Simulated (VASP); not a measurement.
A run of VASP 6.6.1 is set up as follows.

File INCAR:

```
ALGO = Normal
EDIFF = 1E-6
ENCUT = 520
GGA = PS
ISIF = 2
ISMEAR = 0
LASPH = T
LCHARG = T
LELF = T
LREAL = F
LVHAR = T
LWAVE = F
NBANDS = 52
NELM = 80
PREC = Accurate
SIGMA = 0.01
```

KPOINTS

```
k-points
0
Gamma
  4 4 4
```

Contents of POSCAR:

```
Sr2ZnMoO6
1.0
    0.0000000000      3.9492675848      3.9492675848
    3.9492675848      0.0000000000      3.9492675848
    3.9492675848      3.9492675848      0.0000000000
Sr Zn Mo O
2 1 1 6
Direct
    0.2500000210      0.2500000210      0.2500000210
    0.7499999790      0.7499999790      0.7499999790
    0.5000000000      0.5000000000      0.5000000000
    0.0000000000      0.0000000000      0.0000000000
    0.7588985506      0.2411014628      0.2411014628
    0.2411014628      0.7588985506      0.2411014628
    0.2411014494      0.7588985372      0.7588985372
    0.7588985372      0.2411014494      0.7588985372
    0.2411014628      0.2411014628      0.7588985506
    0.7588985372      0.7588985372      0.2411014494
```

Potentials or basis: VASP PAW PBE potentials, release 64 (Sr_sv, Zn, Mo_sv, O).

Command:

```console
$ cat potpaw_PBE.64/Sr_sv/POTCAR potpaw_PBE.64/Zn/POTCAR potpaw_PBE.64/Mo_sv/POTCAR potpaw_PBE.64/O/POTCAR > POTCAR
$ mpirun -np 1 vasp_std > vasp.out
```

Problem. Predict the pressure.

Solution. 0.7 GPa.

Problem. Predict the band gap on the k mesh.

Solution. 2.01 eV, indirect (least direct gap 2.31 eV).

Problem. Estimate the largest force.

Solution. 0.016 eV/Å.

Forces on the atoms (eV/Å):
```
Sr   0.000  0.000  0.000
Sr   0.000  0.000  0.000
Zn   0.000  0.000  0.000
Mo   0.000  0.000  0.000
O    0.016  0.000  0.000
O    0.000  0.016  0.000
O   -0.016  0.000  0.000
O    0.000 -0.016  0.000
O    0.000  0.000  0.016
O    0.000  0.000 -0.016
```

Caveat: the PAW data sets were made with another functional, which shifts forces and pressure a little. A k mesh can miss the band edges.

The PBEsol single point behind this (10 atoms in its input) took 90 s of wall time on one MPI rank of Intel Xeon Platinum 8259CL (Skylake/Cascade Lake). The host was shared with other jobs.
